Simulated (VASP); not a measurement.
# Relaxed cell of YSb: a test of cutoff and mesh, part 2 of 2

Aim: test the relaxed volume of YSb against cutoff and mesh. The starting structure is a measured crystal structure from the Crystallography Open Database.

VASP 6.6.1.

Results so far: reference 28.63 Å³ an atom; a cutoff of 200 eV 28.47 Å³ an atom; a 3×3×3 mesh 28.82 Å³ an atom.

The database entry behind the starting cell differs from later determinations by our own check (about 0.5 % long), so it need not match the best structure at ambient conditions.

## 5. Relaxation with a cutoff of 340 eV

Level of this step: PBEsol; plane waves and PAW (Sb, Y_sv) (VASP).

Against step 2 the input has ENCUT = 340. This run starts from the cell of an earlier relaxation, which isn't shown; the restart sets up the plane waves anew.

Input file INCAR:

```
SYSTEM = YSb
PREC = Accurate
ENCUT = 340
EDIFF = 1E-06
NELM = 100
ISMEAR = 0
SIGMA = 0.03
LREAL = .FALSE.
ALGO = Normal
GGA = PS
LORBIT = 11
LWAVE = .FALSE.
LCHARG = .FALSE.
KPAR = 2
IBRION = 2
NSW = 50
ISIF = 3
EDIFFG = -0.01
```

Input file POSCAR:

```
YSb
1.0
    0.0000000000      3.0590607222      3.0590607222
    3.0590607222      0.0000000000      3.0590607222
    3.0590607222      3.0590607222      0.0000000000
Sb Y
1 1
Direct
    0.0000000000      0.0000000000      0.0000000000
    0.5000000000      0.5000000000      0.5000000000
```

Input file KPOINTS:

```
Automatic mesh
0
Gamma
6 6 6
0 0 0
```

The projector-augmented-wave data sets are Sb and Y_sv (PBE family, release 64).

The run is started by

```
> mpirun -np 2 vasp_std
```

The log of the run:

```text
[... set-up lines as in an earlier step ...]
 entering main loop
       N       E                     dE             d eps       ncg     rms          rms(c)
DAV:   1     0.389203901984E+02    0.38920E+02   -0.58119E+03   384   0.830E+02
DAV:   2    -0.109212863971E+02   -0.49842E+02   -0.46827E+02   484   0.191E+02
DAV:   3    -0.144563357727E+02   -0.35350E+01   -0.34784E+01   652   0.379E+01
DAV:   4    -0.145573943376E+02   -0.10106E+00   -0.10100E+00   520   0.577E+00
[...]
DAV:  12    -0.137683822340E+02    0.43853E-04   -0.22082E-04   440   0.912E-02    0.136E-02
DAV:  13    -0.137683808180E+02    0.14160E-05   -0.96838E-06   472   0.245E-02    0.336E-02
DAV:  14    -0.137683813572E+02   -0.53920E-06   -0.11314E-06   364   0.787E-03
   1 F= -.13768381E+02 E0= -.13767753E+02  d E =-.137684E+02
[...]
reached required accuracy - stopping structural energy minimisation
```

Elapsed: 2.8 s, on 2 MPI ranks of Intel Xeon 6975P-C (Granite Rapids), shared host; peak memory 0.3 GiB.

From OUTCAR (step 5):

```text
  Total       -0.0032405     -0.0032405     -0.0032405      0.0000000      0.0000000     -0.0000000
  in kB       -0.0906831     -0.0906831     -0.0906831      0.0000000      0.0000000     -0.0000000
  external PRESSURE =      -0.0906831 kB  Pullay stress =       0.0000000 kB

 POSITION                                       TOTAL-FORCE (eV/Angst)
 -----------------------------------------------------------------------------------
      0.00000      0.00000      0.00000        -0.000000      0.000000     -0.000000
      3.05906      3.05906      3.05906         0.000000     -0.000000      0.000000
 -----------------------------------------------------------------------------------
    total drift:                                0.000000      0.000000      0.000000

  FREE ENERGIE OF THE ION-ELECTRON SYSTEM (eV)
  ---------------------------------------------------
  free  energy   TOTEN  =       -13.7683813572 eV

  energy  without entropy=      -13.7671243588  energy(sigma->0) =      -13.76775286

[... 2 parts as in an earlier step ...]

[... 2 further parts left out ...]
[key lines of the parts left out:]
E-fermi :   5.0421
```

With a cutoff of 340 eV the cell ends at 28.626 Å³ an atom, -0.03 % from the reference.

## 6. Relaxation with an 8×8×8 mesh

Against step 2 the input has an 8×8×8 mesh. This run starts from the cell of an earlier relaxation, which isn't shown; the restart sets up the plane waves anew.

Changes to INCAR since step 5:

```diff
@@ -2,3 +2,3 @@
 PREC = Accurate
-ENCUT = 340
+ENCUT = 450
 EDIFF = 1E-06
```

Input file POSCAR:

```
YSb
1.0
    0.0000000000      3.0602328715      3.0602328715
    3.0602328715      0.0000000000      3.0602328715
    3.0602328715      3.0602328715      0.0000000000
Sb Y
1 1
Direct
    0.0000000000      0.0000000000      0.0000000000
    0.5000000000      0.5000000000      0.5000000000
```

Input file KPOINTS:

```
Automatic mesh
0
Gamma
8 8 8
0 0 0
```

The run is started by

```
> mpirun -np 2 vasp_std
```

The log of the run:

```text
[... set-up lines as in an earlier step ...]
 entering main loop
       N       E                     dE             d eps       ncg     rms          rms(c)
DAV:   1     0.460616036944E+02    0.46062E+02   -0.66629E+03   696   0.103E+03
DAV:   2    -0.102981238680E+02   -0.56360E+02   -0.53749E+02   804   0.217E+02
DAV:   3    -0.144900598830E+02   -0.41919E+01   -0.41443E+01  1324   0.423E+01
DAV:   4    -0.145622721431E+02   -0.72212E-01   -0.72144E-01   884   0.580E+00
[...]
DAV:  10    -0.137768987437E+02    0.11305E-04   -0.69136E-04   876   0.225E-01    0.207E-01
DAV:  11    -0.137768785579E+02    0.20186E-04   -0.16935E-04   976   0.119E-01    0.380E-02
DAV:  12    -0.137768778639E+02    0.69403E-06   -0.92697E-06   868   0.315E-02
   1 F= -.13776878E+02 E0= -.13776680E+02  d E =-.137769E+02
[...]
reached required accuracy - stopping structural energy minimisation
```

Run time: 4.4 s. Hardware: 2 MPI ranks; peak memory 0.35 GiB; 8 s of CPU time.

From OUTCAR (step 6):

```text
  Total        0.0030167      0.0030167      0.0030167      0.0000000     -0.0000000     -0.0000000
  in kB        0.0843242      0.0843242      0.0843242      0.0000000     -0.0000000     -0.0000000
  external PRESSURE =       0.0843242 kB  Pullay stress =       0.0000000 kB

 POSITION                                       TOTAL-FORCE (eV/Angst)
 -----------------------------------------------------------------------------------
      0.00000      0.00000      0.00000         0.000000      0.000000      0.000000
      3.06023      3.06023      3.06023        -0.000000     -0.000000     -0.000000
 -----------------------------------------------------------------------------------
    total drift:                                0.000000     -0.000000      0.000000

  FREE ENERGIE OF THE ION-ELECTRON SYSTEM (eV)
  ---------------------------------------------------
  free  energy   TOTEN  =       -13.7768778639 eV

  energy  without entropy=      -13.7764811680  energy(sigma->0) =      -13.77667952

[... 1 part as in an earlier step ...]

[... 3 further parts left out ...]
[key lines of the parts left out:]
E-fermi :   5.2472
```

With an 8×8×8 mesh the cell ends at 28.659 Å³ an atom, +0.09 % from the reference.

## 7. Comparison

| run | volume (Å³/atom) | change (%) | pressure left (GPa) | core minutes |
| --- | --- | --- | --- | --- |
| reference | 28.634 | - | -0.02 | 0.373 |
| a cutoff of 200 eV | 28.475 | -0.56 | 0.04 | 0.167 |
| a 3×3×3 mesh | 28.817 | 0.64 | 0.01 | 0.147 |
| a cutoff of 340 eV | 28.626 | -0.03 | -0.01 | 0.3 |
| an 8×8×8 mesh | 28.659 | 0.09 | 0.01 | 0.5 |

Core minutes are wall time times ranks, summed over the relaxations behind a row (those for a bulk modulus apart), on shared hosts.

## 8. Outcome

```json
{
  "volume of the reference": "28.63 Å³/atom",
  "volume against the reference, a cutoff of 200 eV": "-0.56 %",
  "volume against the reference, a 3×3×3 mesh": "+0.64 %",
  "volume against the reference, a cutoff of 340 eV": "-0.03 %",
  "volume against the reference, an 8×8×8 mesh": "+0.09 %"
}
```

In words: The volume moves most with a 3×3×3 mesh: +0.64 % against the reference (450 eV, 6×6×6 mesh). On finer settings it changes by +0.09 % with an 8×8×8 mesh. The relaxations stop with up to 0.04 GPa left, which at a bulk modulus of 50 GPa, to name a scale, is 0.08 % of the volume. A cell that shrinks at the lower cutoff is the usual mark of Pulay stress, the error that a plane-wave basis makes when it is kept while the volume changes. Further runs on this material are not shown.

[Lines on the potential files, build, host, timing and source positions are cut from VASP's logs without a mark.]

[Logs are printed without paths, hosts, clocks, repeated set-up lines and the standing remarks that a program may print on its own settings, such as how far it seeks lower states.]

[Hosts, paths, dates, database ids (printed as entryN), source tags and the programs' standing remarks are cut or masked in the printed files.]
